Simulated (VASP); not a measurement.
Set up this calculation in VASP 6.6.1, as the native input.

| Property | Result |
| --- | --- |
| Task | single point |
| Functional | PBEsol |
| Potentials or basis | VASP PAW PBE potentials, release 64 (Ag, Rh_pv) |
| Cutoff | 520 eV |
| k mesh | 11 × 11 × 6 |
| Occupations | fermi-dirac, width 0.05 eV |
| Spin | no spin polarisation |
| Ladder | free |
| Further INCAR settings | ALGO = Normal; EDIFF = 1e-07; NBANDS = 20 |

The structure of AgRh lies in POSCAR:

```
AgRh
1.0
    2.7775881998      0.0000000000      0.0000000000
   -1.3887940999      2.4054619423      0.0000000000
    0.0000000000      0.0000000000      4.8086020000
Ag Rh
1 1
Direct
   -0.0272880000     -0.0047970000      0.5034490000
    0.6713290000      0.3145220000     -0.0088590000
```

The cell comes from a database or a generator and needn't be the stable form of this composition.

The cell isn't the ideal one: atoms moved at random, drawn with an rms of 0.05 Å.

The input as run:

INCAR

```
  ALGO = Normal
  EDIFF = 1E-7
  ENCUT = 520
  GGA = PS
  ISIF = 2
  ISMEAR = -1
  LASPH = True
  LCHARG = False
  LREAL = False
  LWAVE = False
  NBANDS = 20
  NELM = 60
  PREC = Accurate
  SIGMA = 0.05
```

KPOINTS

```
k-points
0
Gamma
  11 11 6
```

Potentials or basis: VASP PAW PBE potentials, release 64 (Ag, Rh_pv).

Command:

```bash
$ cat potpaw_PBE.64/Ag/POTCAR potpaw_PBE.64/Rh_pv/POTCAR > POTCAR
$ mpirun -np 1 vasp_std > vasp.out
```

Results of the run:

```json
{
 "Pressure": "-10.4 GPa",
 "Largest force": "0.386 eV/Å",
 "Band gap on the k mesh": "none (metal or under the smearing width)"
}
```

Caveat: the PAW data sets were made with another functional, which shifts forces and pressure a little.

Run time: 89 s on 1 thread of Intel(R) Xeon(R) Platinum 8488C (Sapphire Rapids) (shared host), peak memory 0.34 GiB.
